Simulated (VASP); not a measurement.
# Adsorption of C2H2 on the (0 0 1) face of PtSe2, part 3 of 3

Wanted: the adsorption energy and geometry of C2H2 on the (0 0 1) face of PtSe2. The molecule starts over a hollow site, flat. The start is a cell from a database of measured crystal structures.

VASP 6.6.1, plane waves and PAW; the level of theory is named at each step.

So far. Step 4 (The free molecule): The run ended after 6 ionic steps, 0.010 eV below its first step, once the forces on the free atoms met EDIFFG = -0.03. Step 4 (The free molecule): Energy at zero smearing: -23.24135 eV.

The database entry behind the starting cell has ideal inner coordinates that were not refined, so it need not match the best structure at ambient conditions.

### Step 7. Potential and states with the molecule (continued)

Electrostatic potential energy in the ca plane at fractional y = 0.667, with atoms of Se and C within 0.2 Å of it. With pseudopotentials it is smooth inside the atoms' cores, unlike the true potential.

Values in eV, 11 rows by 16 columns, each cell a mean:
```
  3   3   3   3   3  -8 -22  -3   0   1   3 -13  -7   3   3   3
  3   3   3   3   2 -22 -35  -8   2   2   2 -24 -20   3   3   3
  3   3   3   3   2 -15 -33  -4   1   2   2 -11  -8   3   3   3
  3   3   3   3   3   0  -4  -3  -3   0   2   1   1   3   3   3
  3   3   3   3   3   2   0  -8  -6  -2   2   2   2   3   3   3
  3   3   3   3   3  -1  -6  -3  -2   0   2   3   3   3   3   3
  3   3   3   3   2 -17 -35  -5   1   2   3   3   3   3   3   3
  3   3   3   3   2 -21 -35  -7   1   2   3   3   3   3   3   3
  3   3   3   3   3  -6 -18  -3   0   1   3   3   3   3   3   3
  3   3   3   3   3   2  -1  -6  -5  -1   2   2   2   3   3   3
  3   3   3   3   3   1  -1  -6  -4  -1   2  -3   0   3   3   3
```
Columns run along c (16.0 Å, from fractional 0.10 to 0.88 of the cell; values clipped at the 3rd and 97th percentile), rows up along a (7.4 Å). Atoms in or near the plane, at fractional coordinates: Se at (0.39, 0.33), Se at (0.39, 0.83), C at (0.67, 0.85).

Valence density in the ca plane at fractional y = 0.667, with atoms of Se and C within 0.2 Å of it. It is the smooth field of the valence electrons, not physical close to the nuclei.

Ten steps, logarithmic in the rise over the least value, from '0' (0.0 e/Å³) to '9' (2.2 e/Å³), each cell a mean:
```
00000000000012456776555443222468987421000000
00000000000013577777543322112468997531000000
00000000000024677477543221112469998531000000
00000000000024676377543221112368997521000000
00000000000013577777543322111357886420000000
00000000000012466776554443211235664210000000
00000000000001245556666654321123332100000000
00000000000000123456666665431111111000000000
00000000000000123456777665431000000000000000
00000000000001234556666655321000000000000000
00000000000012456776555443211000000000000000
00000000000013577777543332110000000000000000
00000000000024677477543221100000000000000000
00000000000024676377543221100000000000000000
00000000000013577777543322110000000000000000
00000000000012466776554443211000000000000000
00000000000001245556666655321111111000000000
00000000000000123456676665431123332100000000
00000000000000123456777665432235554210000000
00000000000001234556666655322356775320000000
```
Columns run along c (16.0 Å, from fractional 0.10 to 0.88 of the cell), rows up along a (7.4 Å). Atoms in or near the plane, at fractional coordinates: Se at (0.39, 0.33), Se at (0.39, 0.83), C at (0.67, 0.85).

The map of layer states is cut here 0.5 eV above the Fermi level, so it leaves out the states above that.

At the end the adsorbate's closest contact with the slab is H-Se at 3.35 Å, 1.15 Å to the side of the slab's atom, and its lowest atom lies 2.95 Å above the highest atom of the slab.

The vacuum level lies 5.63 eV above the highest filled level at the upper face; the two faces differ by 0.09 eV, the step that the slab's dipole of -0.023 e·Å makes.

VASP counts the dipole in electrons times Å, so a positive number points the physical dipole along −c.

The program found no field-free point at its default tolerance, but its printed level agrees with the flat part of the planar average.

### Step 8. Derived quantities

This step: slab, PBEsol; plane waves and PAW (VASP 6.6.1).

Derived from the runs above.

This step gave:

```
adsorption energy                                        : -0.01990 eV
highest filled level below the vacuum, with the molecule : 5.631 eV
shortest molecule-surface distance                       : 3.353 Å
nearest pair                                             : H-Se
change of that level's depth                             : -0.1208 eV
ionisation potential at the upper face                   : 5.752 eV
```

Adsorption energy = -86.369 eV (slab with the molecule) less -63.108 eV (clean slab) less -23.241 eV (free molecule), all at zero smearing; the cell's area is 48.0 Å².

### Step 9. Slab, bad settings

This step: PBEsol; plane waves and PAW (Se, Pt, C, H) (VASP 6.6.1).

As a lesson, the run is repeated with a fault in its input.

INCAR

```
SYSTEM = HPt2CSe4
PREC = Normal
ENCUT = 30
EDIFF = 1E-06
NELM = 68
ISMEAR = 0
SIGMA = 0.05
LREAL = Auto
ALGO = Fast
GGA = PS
NBANDS = 65
LASPH = .TRUE.
LORBIT = 11
LWAVE = .FALSE.
LCHARG = .FALSE.
NCORE = 4
IDIPOL = 3
LDIPOL = .TRUE.
DIPOL = 0.5 0.5 0.508
LVHAR = .TRUE.
LVACPOTAV = .TRUE.
```

POSCAR

```
HPt2CSe4
1.0
    7.4480012092      0.0000000000      0.0000000000
   -3.7240006046      6.4501582546      0.0000000000
    0.0000000000      0.0000000000     20.5310000000
Se Pt C H
8 4 2 2
Selective dynamics
Direct
    0.3333333300      0.1666666700      0.3920900100  F F F
    0.3333333300      0.6666666700      0.3920900100  F F F
    0.8333333300      0.1666666700      0.3920900100  F F F
    0.8333333300      0.6666666700      0.3920900100  F F F
    0.1667863695      0.3331531322      0.5167665031  T T T
    0.1679406939      0.8342972203      0.5170851596  T T T
    0.6661406877      0.3317490955      0.5170313098  T T T
    0.6654974317      0.8340463384      0.5170750303  T T T
    0.9996920859      0.9997226996      0.4546769668  T T T
    0.0000703351      0.5002285601      0.4546311253  T T T
    0.4997789107      0.0001804852      0.4541320645  T T T
    0.5002834494      0.5000779441      0.4547119470  T T T
    0.8510589045      0.6837983786      0.6691515715  T T T
    0.9175433767      0.5657045488      0.6655207716  T T T
    0.7919666333      0.7889759414      0.6705504260  T T T
    0.9766002214      0.4605744275      0.6608358673  T T T
```

KPOINTS

```
Automatic mesh
0
Gamma
3 3 1
0 0 0
```

PAW data sets: Se, Pt, C and H (PBE family, release 64).

On the command line:

```
$ mpirun -np 4 vasp_std
```

It took 28 s on 4 MPI ranks of Intel Xeon 6975P-C (Granite Rapids), shared host; peak memory 0.39 GiB.

EDIFF was not reached within NELM cycles, so the run counts as unconverged.

At the end rms(c) stands at 8e-01, with no steady fall over the second half of the cycles shown.

The fault in the input: cutoff typed in rydberg (ENCUT = 30). ENCUT is in eV: 1 Ry is 13.6 eV.

### Step 10. Outcome

```json
{
 "adsorption energy": "-0.0199 eV",
 "shortest molecule-surface distance": "3.35 Å",
 "nearest pair": "H-Se",
 "highest filled level below the vacuum, with the molecule": "5.63 eV",
 "change of that level's depth": "-0.121 eV"
}
```

C2H2 binds by 0.02 eV, with H-Se at 3.35 Å as the closest contact, and the energy to take an electron out through the upper face falls by 0.12 eV. At the end the adsorbate's closest contact with the slab is H-Se at 3.35 Å, 1.15 Å to the side of the slab's atom, and its lowest atom lies 2.95 Å above the highest atom of the slab. The most stretched bond, C-H, goes from 1.07 Å in the free molecule to 1.08 Å, so the molecule stays whole. The closest contact is 2.22 times the sum of the covalent radii, too long for a chemical bond. All runs with the molecule are without spin. The energy includes any attraction or repulsion between the molecule and its images. The functional lacks long-range dispersion, so weak binding is likely underestimated. The energy holds no zero-point or thermal part and belongs to this coverage, this thin slab and the geometry reached, which no test shows to be a minimum. Semilocal band edges put the ionisation potential too low and the gap too small. Spin-orbit coupling is left out, which matters for the heavy elements here. The cell in the plane was kept as given and was not relaxed here. The slab has a gap, so the level below the vacuum is counted from the highest filled level. A relaxation stopped short of its threshold, at a residual force of 0.11 eV/Å, so the energy of that state, where it is used, is an upper bound. The slab is a single thin layer, with no crystal below it.

[Lines on the potential files, build, host, timing and source positions are cut from VASP's logs without a mark.]

[Logs are printed without paths, hosts, clocks, repeated set-up lines and the standing remarks that a program may print on its own settings, such as how far it seeks lower states.]

[Hosts, paths, dates, database ids (printed as entryN), source tags and the programs' standing remarks are cut or masked in the printed files.]

[Runs that stopped without an error message from VASP are left out.]

[In band tables of VASP the shares of atoms and orbitals are scaled to a sum of 1 inside the atoms' spheres.]
